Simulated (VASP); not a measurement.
# Ta3Re (Fm-3m) in VASP: notebook

Runs on Ta3Re. Level: r2SCAN. Tasks: single point.

Everything below comes from runs of VASP 6.6.1. Logs are shortened: lines on timing, memory, paths and dates and some standing lists are left out, and cuts for length are marked.

**1. The cell of the first run**

The structure is cubic, space group Fm-3m (No. 225). Conventional cell: a = 6.475 Å, b = 6.475 Å, c = 6.475 Å, α = 90.00°, β = 90.00°, γ = 90.00°. Within 3.7 Å of Ta (site symmetry -43m) lie 10 Ta at 2.80 to 3.24 Å and 4 Re at 2.80 Å. Ta (site symmetry m-3m) has 8 Ta at 2.80 Å and 6 Re at 3.24 Å within 3.7 Å. Re (site symmetry m-3m) has 14 Ta at 2.80 to 3.24 Å within 3.7 Å.

**2. Single point, r2SCAN**

File POSCAR:

```
Ta3Re
1.0
    0.0000000000      3.2375170000      3.2375170000
    3.2375170000      0.0000000000      3.2375170000
    3.2375170000      3.2375170000      0.0000000000
Ta Re
3 1
Direct
    0.2500000000      0.2500000000      0.2500000000
    0.7500000000      0.7500000000      0.7500000000
    0.5000000000      0.5000000000      0.5000000000
    0.0000000000      0.0000000000      0.0000000000
```

File INCAR.step1:

```
PREC = Accurate ; ENCUT = 660
ISMEAR = -1 ; SIGMA = 0.1
LREAL = False ; LASPH = True
NELM = 120 ; NBANDS = 28
GGA = PE ; ALGO = Normal
EDIFF = 1E-5 ; LWAVE = True
LCHARG = False ; GGA_COMPAT = False
```

File INCAR.step2:

```
PREC = Accurate ; ENCUT = 660
EDIFF = 1E-6 ; ISMEAR = -1
SIGMA = 0.1 ; LREAL = False
LASPH = True ; NELM = 120
ALGO = Normal ; ISIF = 2
LWAVE = False ; LCHARG = False
METAGGA = R2SCAN ; LMIXTAU = True
NBANDS = 28 ; ISTART = 1
GGA_COMPAT = False
```

File KPOINTS:

```
regular mesh
0
Gamma
  6 6 6
```

Potentials or basis: VASP PAW PBE potentials, release 64 (Ta_pv, Re).

On the command line:

```bash
$ cat potpaw_PBE.64/Ta_pv/POTCAR potpaw_PBE.64/Re/POTCAR > POTCAR
$ cp INCAR.step1 INCAR
$ mpirun -np 1 vasp_std > vasp.out
$ cp INCAR.step2 INCAR
$ mpirun -np 1 vasp_std > vasp.out
```

OUTCAR:

```text
PREC = Accurate
   ENCUT = 660
   EDIFF = 1E-6
   ISMEAR = -1
   LREAL = False
   LASPH = True
   NELM = 120
   ISIF = 2
   METAGGA = R2SCAN
   ISTART = 1

 ion  position               nearest neighbor table
   1  0.250  0.250  0.250-   4 2.80   4 2.80   4 2.80   3 2.80   3 2.80   3 2.80   4 2.80   3 2.80
                             2 3.24   2 3.24   2 3.24   2 3.24   2 3.24   2 3.24
   2  0.750  0.750  0.750-   3 2.80   3 2.80   3 2.80   4 2.80   4 2.80   4 2.80   4 2.80   3 2.80
                             1 3.24   1 3.24   1 3.24   1 3.24   1 3.24   1 3.24
   3  0.500  0.500  0.500-   1 2.80   1 2.80   1 2.80   2 2.80   2 2.80   2 2.80   2 2.80   1 2.80
                             4 3.24   4 3.24   4 3.24   4 3.24   4 3.24   4 3.24
   4  0.000  0.000  0.000-   2 2.80   2 2.80   2 2.80   1 2.80   1 2.80   1 2.80   2 2.80   1 2.80
                             3 3.24   3 3.24   3 3.24   3 3.24   3 3.24   3 3.24

  LATTYP: Found a face centered cubic cell.
 ALAT       =     6.4750340000

  Lattice vectors:

 A1 = (   0.0000000000,   3.2375170000,   3.2375170000)
 A2 = (   3.2375170000,   0.0000000000,   3.2375170000)
 A3 = (   3.2375170000,   3.2375170000,   0.0000000000)

Analysis of symmetry for initial positions (statically):
=====================================================================
 Subroutine PRICEL returns:
 Original cell was already a primitive cell.

 Routine SETGRP: Setting up the symmetry group for a
 face centered cubic supercell.

 Subroutine GETGRP returns: Found 48 space group operations
 (whereof 48 operations were pure point group operations)
 out of a pool of 48 trial point group operations.

The static configuration has the point symmetry O_h .

Analysis of symmetry for dynamics (positions and initial velocities):
=====================================================================
 Subroutine PRICEL returns:
 Original cell was already a primitive cell.

 Routine SETGRP: Setting up the symmetry group for a
 face centered cubic supercell.

 Subroutine GETGRP returns: Found 48 space group operations
 (whereof 48 operations were pure point group operations)
 out of a pool of 48 trial point group operations.

The dynamic configuration has the point symmetry O_h .

 Subroutine INISYM returns: Found 48 space group operations
 (whereof 48 operations are pure point group operations),
 and found     1 'primitive' translations

----------------------------------------------------------------------------------------

                                     Primitive cell

  volume of cell :      67.8682

  direct lattice vectors                    reciprocal lattice vectors
     0.000000000  3.237517000  3.237517000    -0.154439343  0.154439343  0.154439343
     3.237517000  0.000000000  3.237517000     0.154439343 -0.154439343  0.154439343
     3.237517000  3.237517000  0.000000000     0.154439343  0.154439343 -0.154439343

  length of vectors
     4.578540450  4.578540450  4.578540450     0.267496790  0.267496790  0.267496790

  position of ions in fractional coordinates (direct lattice)
     0.250000000  0.250000000  0.250000000
     0.750000000  0.750000000  0.750000000
     0.500000000  0.500000000  0.500000000
     0.000000000  0.000000000  0.000000000

  ion indices of the primitive-cell ions
   primitive index   ion index
                 1           1
                 2           2
                 3           3
                 4           4

----------------------------------------------------------------------------------------

 KPOINTS: regular mesh

Automatic generation of k-mesh.
 Grid dimensions read from file:
 generate k-points for:    6    6    6

 Generating k-lattice:

  Cartesian coordinates                     Fractional coordinates (reciprocal lattice)
    -0.025739891  0.025739891  0.025739891     0.166666667  0.000000000  0.000000000
     0.025739891 -0.025739891  0.025739891     0.000000000  0.166666667  0.000000000
     0.025739891  0.025739891 -0.025739891     0.000000000  0.000000000  0.166666667

  Length of vectors
     0.044582798  0.044582798  0.044582798

  Shift w.r.t. Gamma in fractional coordinates (k-lattice)
     0.000000000  0.000000000  0.000000000

 Subroutine IBZKPT returns following result:
 ===========================================

 Found     16 irreducible k-points:

 Following reciprocal coordinates:
            Coordinates               Weight
  0.000000  0.000000  0.000000      1.000000
  0.166667  0.000000  0.000000      8.000000
  0.333333  0.000000  0.000000      8.000000
  0.500000  0.000000  0.000000      4.000000
  0.166667  0.166667  0.000000      6.000000
  0.333333  0.166667  0.000000     24.000000
[... 8 lines left out ...]
 -0.333333  0.333333  0.166667     24.000000
 -0.333333  0.500000  0.166667     12.000000
   k-points           NKPTS =     16   k-points in BZ     NKDIM =     16   number of bands    NBANDS=     28
   number of dos      NEDOS =    301   number of ions     NIONS =      4
   total plane-waves  NPLWV =  64000
   dimension x,y,z NGX =    40 NGY =   40 NGZ =   40
   dimension x,y,z NGXF=    80 NGYF=   80 NGZF=   80
   ions per type =               3   1
   NGX,Y,Z   is equivalent  to a cutoff of  14.52, 14.52, 14.52 a.u.
   NGXF,Y,Z  is equivalent  to a cutoff of  29.05, 29.05, 29.05 a.u.
 SYSTEM =  unknown system
   PREC   = accura    normal or accurate (medium, high low for compatibility)
   ISTART =      1    job   : 0-new  1-cont  2-samecut
   ICHARG =      0    charge: 1-file 2-atom 10-const
   ISPIN  =      1    spin polarized calculation?
   LNONCOLLINEAR =      F non collinear calculations
   LSORBIT =      F    spin-orbit coupling
   LASPH  =      T    aspherical Exc in radial PAW
   ENCUT  =  660.0 eV  48.51 Ry    6.96 a.u.   9.59  9.59  9.59*2*pi/ulx,y,z
   NELM   =    120;   NELMIN=  2; NELMDL=  0     # of ELM steps
   EDIFF  = 0.1E-05   stopping-criterion for ELM
   LREAL  =      F    real-space projection
   EDIFFG = 0.1E-04   stopping-criterion for IOM
   NSW    =      0    number of steps for IOM
   IBRION =     -1    ionic relax: 0-MD 1-quasi-New 2-CG
   NFREE  =      0    steps in history (QN), initial steepest desc. (CG)
   ISIF   =      2    stress and relaxation
   ISYM   =      2    0-nonsym 1-usesym 2-fastsym
   POTIM  = 0.5000    time-step for ionic-motion
   TEBEG  =    0.0;   TEEND  =   0.0 temperature during run
   PSTRESS=    0.0 pullay stress
   NELECT =      40.0000    total number of electrons
   NUPDOWN=      -1.0000    fix difference up-down
   EMIN   =  10.00;   EMAX   =-10.00  energy-range for DOS
   EFERMI =   0.00;   METHOD = LEGACY
   ISMEAR =    -1;   SIGMA  =   0.10  broadening in eV -4-tet -1-fermi 0-gaus
   EFERMI_NEDOS =   21; number of points for ismear=-14 and -15
   IALGO  =     38    algorithm
   IMIX   =      4    mixing-type and parameters
     AMIX     =   0.40;   BMIX     =  1.00
     AMIX_MAG =   1.60;   BMIX_MAG =  1.00
  volume/ion in A,a.u.               =      16.97       114.50
  Fermi-wavevector in a.u.,A,eV,Ry     =   1.372586  2.593811 25.633257  1.883991
  Thomas-Fermi vector in A             =   2.498179
   LORBIT       =      0    0 simple, 1 ext, 2 COOP (PROOUT), +10 PAW based schemes
   METAGGA = R2SCAN    functional components
   LHFCALC =     F    Hartree Fock is set to
   AEXX    =    0.0000 exact exchange contribution
   IVDW    =     0    specifies the selected vdW correction
   LEPSILON=     F    determine dielectric tensor
   LRPA    =     F    only Hartree local field effects (RPA)
 non-spin polarized calculation
  energy-cutoff  :      660.00
  volume of cell :       67.87
 maximum number of plane-waves:      2637
 NGX is ok and might be reduce to    40
   NGX = 19   NGY = 19   NGZ = 19

 number of electron      40.0000005 magnetization

 Free energy of the ion-electron system (eV)
  ---------------------------------------------------
  ext. energy  EPLUGINS =         0.00000000
  ---------------------------------------------------
  free energy    TOTEN  =      -199.25732103 eV

  energy without entropy =     -199.17822985  energy(sigma->0) =     -199.21777544

 E-fermi :   5.9901     XC(G=0): -14.1179

 val. band max:        5.9331730031   @ k =   0.1667   0.0000   0.0000
 cond. band min:       6.1146822429   @ k =  -0.3333   0.5000   0.1667
 fundamental gap:      0.1815092399
 Fermi energy:         5.9901178157

 k-point     1 :       0.0000    0.0000    0.0000
  band No.  band energies     occupation
      1     -29.1417      2.00000
      2     -29.1417      2.00000
      3     -29.1417      2.00000
      4     -29.0797      2.00000
      5     -29.0797      2.00000
      6     -29.0797      2.00000
[... 20 lines left out ...]
     27      11.5704      0.00000
     28      12.5071      0.00000

 k-point     2 :       0.1667    0.0000    0.0000
  band No.  band energies     occupation
      1     -29.2333      2.00000
      2     -29.2038      2.00000
      3     -29.2038      2.00000
      4     -29.0252      2.00000
      5     -29.0252      2.00000
      6     -28.9492      2.00000
[... 20 lines left out ...]
     27      11.1995      0.00000
     28      11.1995      0.00000

 k-point     3 :       0.3333    0.0000    0.0000
  band No.  band energies     occupation
      1     -29.2682      2.00000
      2     -29.2682      2.00000
      3     -29.2435      2.00000
      4     -28.9767      2.00000
      5     -28.9767      2.00000
      6     -28.9178      2.00000
[... 20 lines left out ...]
     27      10.7114      0.00000
     28      10.7118      0.00000

 k-point     4 :       0.5000    0.0000    0.0000
  band No.  band energies     occupation
      1     -29.2925      2.00000
      2     -29.2925      2.00000
      3     -29.2125      2.00000
      4     -28.9671      2.00000
      5     -28.9607      2.00000
      6     -28.9607      2.00000
[... 330 lines left out ...]
     27      10.3419      0.00000
     28      10.8953      0.00000

 k-point    15 :      -0.3333    0.3333    0.1667
  band No.  band energies     occupation
      1     -29.4271      2.00000
      2     -29.2526      2.00000
      3     -29.2298      2.00000
      4     -29.0627      2.00000
      5     -28.8585      2.00000
      6     -28.8392      2.00000
[... 20 lines left out ...]
     27      10.5483      0.00000
     28      10.9099      0.00000

 k-point    16 :      -0.3333    0.5000    0.1667
  band No.  band energies     occupation
      1     -29.4611      2.00000
      2     -29.3404      2.00000
      3     -29.1159      2.00000
      4     -29.0827      2.00000
      5     -28.8251      2.00000
      6     -28.8099      2.00000
[... 20 lines left out ...]
     27      10.5883      0.00000
     28      10.6687      0.00000

------------------------ aborting loop because EDIFF is reached ----------------------------------------

  FORCE on cell =-STRESS in cart. coord.  units (eV):
  Direction    XX          YY          ZZ          XY          YZ          ZX
  --------------------------------------------------------------------------------------
  -------------------------------------------------------------------------------------
  Total       -0.1511585     -0.1511585     -0.1511585      0.0000000     -0.0000000     -0.0000000
  in kB       -3.5684274     -3.5684274     -3.5684274      0.0000000     -0.0000000     -0.0000000
  external PRESSURE =      -3.5684274 kB  Pullay stress =       0.0000000 kB

 VOLUME and BASIS-vectors are now :
 -----------------------------------------------------------------------------
  energy-cutoff  :      660.00
  volume of cell :       67.87
      direct lattice vectors                 reciprocal lattice vectors
     0.000000000  3.237517000  3.237517000    -0.154439343  0.154439343  0.154439343
     3.237517000  0.000000000  3.237517000     0.154439343 -0.154439343  0.154439343
     3.237517000  3.237517000  0.000000000     0.154439343  0.154439343 -0.154439343

 POSITION                                       TOTAL-FORCE (eV/Angst)
 -----------------------------------------------------------------------------------
      1.61876      1.61876      1.61876        -0.000000      0.000000     -0.000000
      4.85628      4.85628      4.85628         0.000000     -0.000000      0.000000
      3.23752      3.23752      3.23752         0.000000      0.000000      0.000000
      0.00000      0.00000      0.00000         0.000000      0.000000      0.000000
 -----------------------------------------------------------------------------------
    total drift:                               -0.000000     -0.000000      0.000000

  FREE ENERGIE OF THE ION-ELECTRON SYSTEM (eV)
  ---------------------------------------------------
  free  energy   TOTEN  =      -199.2573210294 eV

  energy  without entropy=     -199.1782298485  energy(sigma->0) =     -199.21777544
```

It took 3 min on 1 thread of Intel Xeon Platinum 8375C at 2.90GHz (Ice Lake), shared host; peak memory 0.27 GiB.

What came out:

```
Free energy            : -199.2573 eV
Pressure               : -0.4 GPa
Band gap on the k mesh : zero (bands 20 and 21 overlap by 2.31 eV)
```

Caveat: the PAW data sets were made with another functional, which shifts forces and pressure a little; spin-orbit coupling is left out, which moves the levels of the heavy elements.

[end of part 1 of 3]
